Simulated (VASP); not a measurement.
NaSnP, 12 atoms in the cell. The cell holds a slab with vacuum, 12 atoms: a = 3.902 Å, b = 3.902 Å, c = 35.620 Å, α = 90.00°, β = 90.00°, γ = 120.00°.  The cell isn't the ideal one: the (0 0 1) slab of NaSnP, cut from the database cell, not relaxed.

| Property | Result |
| --- | --- |
| Program | VASP 6.6.1 |
| Task | single point |
| Functional | PBE |
| Potentials or basis | VASP PAW PBE potentials, release 64 (Sn_d, P, Na_pv) |
| Cutoff | 520 eV |
| k mesh | 8 × 8 × 1 |
| Occupations | fermi-dirac, width 0.05 eV |
| Spin | no spin polarisation |
| Dipole correction | yes |
| Further INCAR settings | ALGO = Normal; EDIFF = 1e-07; NBANDS = 64 |

Potentials or basis: VASP PAW PBE potentials, release 64 (Sn_d, P, Na_pv).

Command:

```bash
$ cat potpaw_PBE.64/Sn_d/POTCAR potpaw_PBE.64/P/POTCAR potpaw_PBE.64/Na_pv/POTCAR > POTCAR
$ mpirun -np 1 vasp_std > vasp.out
```

Hardware: 1 thread of Intel(R) Xeon(R) 6975P-C (Granite Rapids), with other jobs on the host.

Question: Estimate the wall time of this run.

Answer: Run time: 8.5 min on 1 thread of Intel(R) Xeon(R) 6975P-C (Granite Rapids), with other jobs on the host, peak memory 0.68 GiB. Counts: scf iterations 36, k points 10.
